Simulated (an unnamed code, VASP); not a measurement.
## CeSb: VASP beside the unnamed code

Aim: how closely do two programs agree when they are given the same cell, functional and k mesh? The cell is taken from a series of VASP runs on this material, whose earlier steps may have relaxed, scaled or displaced it; both programs get it as it stands.

Method: plane waves, with VASP 6.6.1 beside it; relaxation of cell and atoms at r2SCAN, DFT+U, in the unnamed code.

In doubt: a part-filled 4f shell, where there is one, can sit in one of many states, so energies may not be the lowest and differences between runs may mislead; derivatives with an open 4f shell can jump between states, which bears on forces and vibrations.

## Step 1: Set-up

The structure is cubic, space group Fm-3m (No. 225). The conventional cell has a = 6.348 Å, b = 6.348 Å, c = 6.348 Å, α = 90.00°, β = 90.00°, γ = 90.00°. Nearest to Ce lie 6 Sb at 3.17 Å. Sb has 6 Ce at 3.17 Å nearest. Farther neighbours are not listed.

As a file:

```cif
data_structure
_symmetry_space_group_name_H-M 'P 1'
_symmetry_Int_Tables_number 1
_cell_length_a 4.4885
_cell_length_b 4.4885
_cell_length_c 4.4885
_cell_angle_alpha 60.000
_cell_angle_beta 60.000
_cell_angle_gamma 60.000
_cell_volume 63.94
loop_
_atom_site_label
_atom_site_type_symbol
_atom_site_fract_x
_atom_site_fract_y
_atom_site_fract_z
_atom_site_occupancy
Ce1 Ce 0.00000 0.00000 0.00000 1
Sb2 Sb 0.50000 0.50000 0.50000 1
```

## Step 2: VASP: relaxation of cell and atoms, r2SCAN, DFT+U

The relaxed volume is the usual yardstick between codes: its relative difference is about their pressure difference at one cell divided by the bulk modulus.

Lines of VASP's logs that name or quote its potential files are left out.

Contents of INCAR:

```
SYSTEM = CeSb
PREC = Accurate
ENCUT = 400
EDIFF = 1E-06
NELM = 100
ISMEAR = 0
SIGMA = 0.05
LREAL = .FALSE.
ALGO = Normal
METAGGA = R2SCAN
LASPH = .TRUE.
NBANDS = 15
ISPIN = 2
MAGMOM = 1 0
LDAU = .TRUE.
LDAUTYPE = 2
LDAUL = 3 -1
LDAUU = 7 0
LDAUJ = 0 0
LDAUPRINT = 1
LMAXMIX = 6
LORBIT = 11
LWAVE = .FALSE.
LCHARG = .FALSE.
KPAR = 2
IBRION = 2
NSW = 60
ISIF = 3
EDIFFG = -0.01
```

Contents of POSCAR:

```
CeSb
1.0
    0.0000000000      3.1738509633      3.1738509633
    3.1738509633      0.0000000000      3.1738509633
    3.1738509633      3.1738509633      0.0000000000
Ce Sb
1 1
Direct
    0.0000000000      0.0000000000      0.0000000000
    0.5000000000      0.5000000000      0.5000000000
```

Contents of KPOINTS:

```
Automatic mesh
0
Gamma
6 6 6
0 0 0
```

The projector-augmented-wave data sets are Ce and Sb (PBE family, release 64).

Started as:

```sh
mpirun -np 2 vasp_std
```

Numbers of over 12 decimals in the logs are rounded to 6 here.

Log:

```text
[banner, memory and clock lines left out]
running    2 mpi-ranks, on    1 nodes
 distrk:  each k-point on    1 cores,    2 groups
 distr:  one band on    1 cores,    1 groups

 POSCAR found type information on POSCAR CeSb
 POSCAR found :  2 types and       2 ions
|                                                                             |
|               ----> ADVICE to this user running VASP <----                  |
|                                                                             |
|     You enforced a specific xc type in the INCAR file but a different       |
|     [... a line on the potential file left out ...]
|     I HOPE YOU KNOW WHAT YOU ARE DOING!                                     |
|                                                                             |

 LDA part: xc-table for (None), standard interpolation
 POSCAR, INCAR and KPOINTS ok, starting setup
 FFT: planning ... GRIDC
 FFT: planning ... GRID_SOFT
 FFT: planning ... GRID
 WAVECAR not read
 entering main loop
       N       E                     dE             d eps       ncg     rms          rms(c)
DAV:   1     0.909499017639E+02    0.90950E+02   -0.56224E+03   960   0.955E+02
DAV:   2    -0.487844350235E+02   -0.13973E+03   -0.13255E+03  1254   0.201E+02
DAV:   3    -0.617330697058E+02   -0.12949E+02   -0.12488E+02  1345   0.824E+01
DAV:   4    -0.622980614090E+02   -0.56499E+00   -0.56309E+00  1578   0.177E+01
DAV:   5    -0.623406957265E+02   -0.42634E-01   -0.42609E-01  1465   0.383E+00    0.864E+00
DAV:   6    -0.562988693612E+02    0.60418E+01   -0.10388E+01  1606   0.186E+01    0.298E+00
DAV:   7    -0.563788730773E+02   -0.80004E-01   -0.13222E+00  1397   0.712E+00    0.232E+00
DAV:   8    -0.568470130097E+02   -0.46814E+00   -0.32156E+00  1594   0.860E+00    0.755E+00
DAV:   9    -0.569421038696E+02   -0.95091E-01   -0.22456E-01  1595   0.401E+00    0.729E+00
DAV:  10    -0.567775103349E+02    0.16459E+00   -0.14582E-01  1625   0.309E+00    0.523E+00
DAV:  11    -0.567034411271E+02    0.74069E-01   -0.46369E-02  1640   0.170E+00    0.425E+00
DAV:  12    -0.565861508082E+02    0.11729E+00   -0.53710E-01  1606   0.614E+00    0.104E+00
DAV:  13    -0.565820819814E+02    0.40688E-02   -0.11330E-01  1792   0.193E+00    0.504E-01
DAV:  14    -0.565840655382E+02   -0.19836E-02   -0.20304E-02  1475   0.130E+00    0.217E-01
DAV:  15    -0.565858299621E+02   -0.17644E-02   -0.93813E-03  1581   0.591E-01    0.705E-01
DAV:  16    -0.565849774832E+02    0.85248E-03   -0.13229E-03  1528   0.306E-01    0.520E-01
DAV:  17    -0.565842253663E+02    0.75212E-03   -0.18769E-03  1619   0.262E-01    0.236E-01
DAV:  18    -0.565844030077E+02   -0.17764E-03   -0.98584E-04  1607   0.240E-01    0.979E-02
DAV:  19    -0.565844588269E+02   -0.55819E-04   -0.47973E-04  1697   0.166E-01    0.228E-02
DAV:  20    -0.565844605675E+02   -0.17407E-05   -0.14226E-04  1620   0.968E-02    0.302E-02
DAV:  21    -0.565844656822E+02   -0.51146E-05   -0.13759E-05  1481   0.269E-02    0.342E-02
DAV:  22    -0.565844641992E+02    0.14829E-05   -0.17197E-05  1543   0.284E-02    0.127E-02
DAV:  23    -0.565844646659E+02   -0.46672E-06   -0.56760E-07   865   0.572E-03
   1 F= -.56584465E+02 E0= -.56578828E+02  d E =-.565845E+02  mag=     0.8384
 curvature:   0.00 expect dE= 0.000E+00 dE for cont linesearch  0.000E+00
 trial: gam= 0.00000 g(F)=  0.281E-62 g(S)=  0.242E-04 ort = 0.000E+00 (trialstep = 0.100E+01)
 search vector abs. value=  0.242E-04
 reached required accuracy - stopping structural energy minimisation
```

From OUTCAR (step 2):

```text
ion  position               nearest neighbor table
   1  0.000  0.000  0.000-   2 3.17   2 3.17   2 3.17   2 3.17   2 3.17   2 3.17
   2  0.500  0.500  0.500-   1 3.17   1 3.17   1 3.17   1 3.17   1 3.17   1 3.17

  LATTYP: Found a face centered cubic cell.
 ALAT       =     6.3477019266

 Subroutine GETGRP returns: Found 48 space group operations
 (whereof 48 operations were pure point group operations)

The static configuration has the point symmetry O_h .

 Found     16 irreducible k-points:

   k-points           NKPTS =     16   k-points in BZ     NKDIM =     16   number of bands    NBANDS=     15

   dimension x,y,z NGX =    30 NGY =   30 NGZ =   30
   dimension x,y,z NGXF=    60 NGYF=   60 NGZF=   60

   ENCUT  =  400.0 eV  29.40 Ry    5.42 a.u.   7.32  7.32  7.32*2*pi/ulx,y,z

   NELECT =      17.0000    total number of electrons

 k-points in reciprocal lattice and weights: Automatic mesh
   0.00000000  0.00000000  0.00000000       0.005
   0.16666667  0.00000000  0.00000000       0.037
   0.33333333  0.00000000  0.00000000       0.037
   0.50000000  0.00000000  0.00000000       0.019
   0.16666667  0.16666667  0.00000000       0.028
   0.33333333  0.16666667  0.00000000       0.111
   0.50000000  0.16666667  0.00000000       0.111
  -0.33333333  0.16666667  0.00000000       0.111
  -0.16666667  0.16666667  0.00000000       0.056
[...]
-0.33333333  0.33333333  0.16666667       0.111
  -0.33333333  0.50000000  0.16666667       0.056

atom =   1  type =  1  l = 3

 onsite density matrix

spin component  1

  0.1518  0.0000  0.1144  0.0000  0.0000 -0.0000 -0.0000
  0.0000  0.0037  0.0000  0.0000 -0.0000  0.0000 -0.0000
  0.1144  0.0000  0.0927 -0.0000 -0.0000  0.0000  0.0000
  0.0000  0.0000 -0.0000  0.2404  0.0000 -0.0000 -0.0000
  0.0000 -0.0000 -0.0000  0.0000  0.0927  0.0000 -0.1144
 -0.0000  0.0000  0.0000 -0.0000  0.0000  0.0041  0.0000
 -0.0000 -0.0000  0.0000 -0.0000 -0.1144  0.0000  0.1518

spin component  2

  0.0072  0.0000  0.0028 -0.0000 -0.0000  0.0000  0.0000
  0.0000  0.0006 -0.0000  0.0000  0.0000  0.0000 -0.0000
  0.0028 -0.0000  0.0058 -0.0000  0.0000 -0.0000 -0.0000
 -0.0000  0.0000 -0.0000  0.0094 -0.0000 -0.0000 -0.0000
 -0.0000  0.0000  0.0000 -0.0000  0.0058  0.0000 -0.0028
  0.0000  0.0000 -0.0000 -0.0000  0.0000  0.0036 -0.0000
  0.0000 -0.0000 -0.0000 -0.0000 -0.0028 -0.0000  0.0072

 occupancies and eigenvectors

  o =  0.0006  v =  0.0000  0.0000  0.0000  0.0000  0.0000  0.0000  0.0000  0.0000 -1.0000 -0.0000  0.0000 -0.0000  0.0000 -0.0000      0.0000  0.0000  0.0000  0.0000  0.0000  0.0000  0.0000  0.0000  0.0000  0.0000  0.0000  0.0000  0.0000  0.0000
  o =  0.0036  v =  0.0000  0.0000  0.0000  0.0000  0.0000  0.0000  0.0000 -0.0003  0.0000  0.0004  0.0000  0.0002  1.0000  0.0002      0.0000  0.0000  0.0000  0.0000  0.0000  0.0000  0.0000  0.0000  0.0000  0.0000  0.0000  0.0000  0.0000  0.0000
  o =  0.0036  v =  0.0000  0.0000  0.0000  0.0000  0.0000  0.0000  0.0000 -0.6121 -0.0000  0.7902 -0.0000 -0.0226 -0.0006 -0.0175      0.0000  0.0000  0.0000  0.0000  0.0000  0.0000  0.0000  0.0000  0.0000  0.0000  0.0000  0.0000  0.0000  0.0000
  o =  0.0036  v =  0.0000  0.0000  0.0000  0.0000  0.0000  0.0000  0.0000  0.0175  0.0000 -0.0226 -0.0000 -0.7902  0.0003 -0.6121      0.0000  0.0000  0.0000  0.0000  0.0000  0.0000  0.0000  0.0000  0.0000  0.0000  0.0000  0.0000  0.0000  0.0000
  o =  0.0037  v = -0.0000 -1.0000  0.0000  0.0000 -0.0000 -0.0000 -0.0000  0.0000  0.0000  0.0000  0.0000  0.0000  0.0000  0.0000      0.0000  0.0000  0.0000  0.0000  0.0000  0.0000  0.0000  0.0000  0.0000  0.0000  0.0000  0.0000  0.0000  0.0000
  o =  0.0041  v =  0.0021  0.0000 -0.0027 -0.0000 -0.7280 -0.3900 -0.5639  0.0000  0.0000  0.0000  0.0000  0.0000  0.0000  0.0000      0.0000  0.0000  0.0000  0.0000  0.0000  0.0000  0.0000  0.0000  0.0000  0.0000  0.0000  0.0000  0.0000  0.0000
  o =  0.0041  v =  0.0069 -0.0000 -0.0089  0.0000 -0.3083  0.9208 -0.2388  0.0000  0.0000  0.0000  0.0000  0.0000  0.0000  0.0000      0.0000  0.0000  0.0000  0.0000  0.0000  0.0000  0.0000  0.0000  0.0000  0.0000  0.0000  0.0000  0.0000  0.0000
  o =  0.0041  v = -0.6123  0.0000  0.7905  0.0000 -0.0059  0.0090 -0.0046  0.0000  0.0000  0.0000  0.0000  0.0000  0.0000  0.0000      0.0000  0.0000  0.0000  0.0000  0.0000  0.0000  0.0000  0.0000  0.0000  0.0000  0.0000  0.0000  0.0000  0.0000
  o =  0.0094  v =  0.0000  0.0000  0.0000  0.0000  0.0000  0.0000  0.0000 -0.0252 -0.0000 -0.0195  0.0010 -0.6121  0.0000  0.7902      0.0000  0.0000  0.0000  0.0000  0.0000  0.0000  0.0000  0.0000  0.0000  0.0000  0.0000  0.0000  0.0000  0.0000
  o =  0.0094  v =  0.0000  0.0000  0.0000  0.0000  0.0000  0.0000  0.0000 -0.7901 -0.0000 -0.6120 -0.0169  0.0195  0.0000 -0.0252      0.0000  0.0000  0.0000  0.0000  0.0000  0.0000  0.0000  0.0000  0.0000  0.0000  0.0000  0.0000  0.0000  0.0000
  o =  0.0094  v =  0.0000  0.0000  0.0000  0.0000  0.0000  0.0000  0.0000 -0.0133 -0.0000 -0.0103  0.9999  0.0009 -0.0000 -0.0012      0.0000  0.0000  0.0000  0.0000  0.0000  0.0000  0.0000  0.0000  0.0000  0.0000  0.0000  0.0000  0.0000  0.0000
  o =  0.2404  v =  0.7906  0.0000  0.6124  0.0000 -0.0000 -0.0000 -0.0000  0.0000  0.0000  0.0000  0.0000  0.0000  0.0000  0.0000      0.0000  0.0000  0.0000  0.0000  0.0000  0.0000  0.0000  0.0000  0.0000  0.0000  0.0000  0.0000  0.0000  0.0000
  o =  0.2404  v =  0.0000  0.0000 -0.0000 -0.0643  0.6111 -0.0000 -0.7889  0.0000  0.0000  0.0000  0.0000  0.0000  0.0000  0.0000      0.0000  0.0000  0.0000  0.0000  0.0000  0.0000  0.0000  0.0000  0.0000  0.0000  0.0000  0.0000  0.0000  0.0000
  o =  0.2404  v =  0.0000  0.0000 -0.0000  0.9979  0.0394 -0.0000 -0.0508  0.0000  0.0000  0.0000  0.0000  0.0000  0.0000  0.0000      0.0000  0.0000  0.0000  0.0000  0.0000  0.0000  0.0000  0.0000  0.0000  0.0000  0.0000  0.0000  0.0000  0.0000

 average (electrostatic) potential at core
       1 -84.7104       2 -89.7787

 E-fermi :   7.2318

 spin component 1
 k-point     1 :       0.0000    0.0000    0.0000
  band No.  band energies     occupation
    ...
      4     -12.2604      1.00000
      5      -3.0609      1.00000
      6       6.2892      1.00000
      7       6.2892      1.00000
      8       6.2892      1.00000
      9       7.6123      0.00000
     10       7.6123      0.00000
     11       7.6123      0.00000
     12       8.1484      0.00000
     13       8.1484      0.00000
    ...

 k-point     2 :       0.1667    0.0000    0.0000
  band No.  band energies     occupation
    ...
      4     -12.2628      1.00000
      5      -2.7411      1.00000
      6       5.2838      1.00000
      7       5.6688      1.00000
      8       5.6688      1.00000
      9       7.2734      0.11979
     10       7.4599      0.00000
     11       7.4599      0.00000
     12       8.0279      0.00000
     13       8.0279      0.00000
    ...

 k-point     3 :       0.3333    0.0000    0.0000
  band No.  band energies     occupation
    ...
      5      -1.9971      1.00000
      6       3.6048      1.00000
      7       4.8037      1.00000
      8       4.8037      1.00000
      9       7.2025      0.79667
     10       7.3408      0.00103
     11       7.3408      0.00103
     12       8.7844      0.00000
     13       8.7934      0.00000
     14       8.7934      0.00000
    ...

 k-point     4 :       0.5000    0.0000    0.0000
  band No.  band energies     occupation
    ...
      5      -1.5271      1.00000
      6       2.8088      1.00000
      7       4.4757      1.00000
      8       4.4757      1.00000
      9       7.2200      0.63097
     10       7.3207      0.00599
     11       7.3207      0.00598
     12       8.9177      0.00000
     13       9.2286      0.00000
     14       9.2286      0.00000
    ...

 k-point     5 :       0.1667    0.1667    0.0000
  band No.  band energies     occupation
    ...
      5      -2.6855      1.00000
      6       4.6761      1.00000
      7       6.0266      1.00000
      8       6.0266      1.00000
      9       7.0514      1.00000
     10       7.4123      0.00000
     11       7.5714      0.00000
     12       7.5714      0.00000
     13       8.3283      0.00000
     14       8.8872      0.00000
    ...

 k-point     6 :       0.3333    0.1667    0.0000
  band No.  band energies     occupation
    ...
      5      -2.2219      1.00000
      6       3.8648      1.00000
      7       5.1782      1.00000
      8       5.4510      1.00000
      9       7.0450      1.00000
     10       7.3344      0.00186
     11       7.3992      0.00000
     12       7.8102      0.00000
     13       8.9286      0.00000
     14       8.9429      0.00000
    ...

  Total       -0.0182766     -0.0182766     -0.0182766      0.0000000      0.0000000      0.0000000
  in kB       -0.4579494     -0.4579494     -0.4579494      0.0000000      0.0000000      0.0000000
  external PRESSURE =      -0.4579494 kB  Pullay stress =       0.0000000 kB

  energy-cutoff  :      400.00
  volume of cell :       63.94
      direct lattice vectors                 reciprocal lattice vectors
     0.000000000  3.173850963  3.173850963    -0.157537328  0.157537328  0.157537328
     3.173850963  0.000000000  3.173850963     0.157537328 -0.157537328  0.157537328
     3.173850963  3.173850963  0.000000000     0.157537328  0.157537328 -0.157537328

 POSITION                                       TOTAL-FORCE (eV/Angst)
 -----------------------------------------------------------------------------------
      0.00000      0.00000      0.00000        -0.000000      0.000000      0.000000
      3.17385      3.17385      3.17385         0.000000     -0.000000     -0.000000
 -----------------------------------------------------------------------------------
    total drift:                               -0.000000      0.000000      0.000000

  FREE ENERGIE OF THE ION-ELECTRON SYSTEM (eV)
  ---------------------------------------------------
  free  energy   TOTEN  =       -56.5844646659 eV

  energy  without entropy=      -56.5731919463  energy(sigma->0) =      -56.57882831

 reached required accuracy - stopping structural energy minimisation

 total charge
# of ion       s       p       d       f       tot
--------------------------------------------------
    1        2.045   5.755   0.903   0.774   9.478
    2        1.103   1.455   0.019   0.000   2.577
--------------------------------------------------
tot          3.148   7.210   0.922   0.774  12.055

 magnetization (x)
# of ion       s       p       d       f       tot
--------------------------------------------------
    1        0.001  -0.011   0.075   0.696   0.761
    2       -0.006  -0.036   0.004   0.000  -0.037
--------------------------------------------------
tot         -0.004  -0.047   0.079   0.696   0.724

[... 6 further parts left out ...]
```

CONTCAR:

```
CeSb
   1.00000000000000
     0.0000000000000000    3.1738509633000000    3.1738509633000000
     3.1738509633000000    0.0000000000000000    3.1738509633000000
     3.1738509633000000    3.1738509633000000    0.0000000000000000
  Ce              Sb
     1     1
Direct
     0.0000000000000000    0.0000000000000000    0.0000000000000000
     0.5000000000000000    0.5000000000000000    0.5000000000000000
```

The cell holds one magnetic atom, so no antiferromagnetic order fits into it. Experiment finds antiferromagnetic order in this phase (below 17 K, arxiv:1611.02927), so this ferromagnetic run describes another state. DFT+U on an f shell has many metastable occupations, and no search among them was made.

[end of part 1 of 2]

[Lines on the potential files, build, host, timing and source positions are cut from VASP's logs without a mark.]

[Logs are printed without paths, hosts, clocks, repeated set-up lines and the standing remarks that a program may print on its own settings, such as how far it seeks lower states.]

[Hosts, paths, dates, database ids (printed as entryN), source tags and the programs' standing remarks are cut or masked in the printed files.]
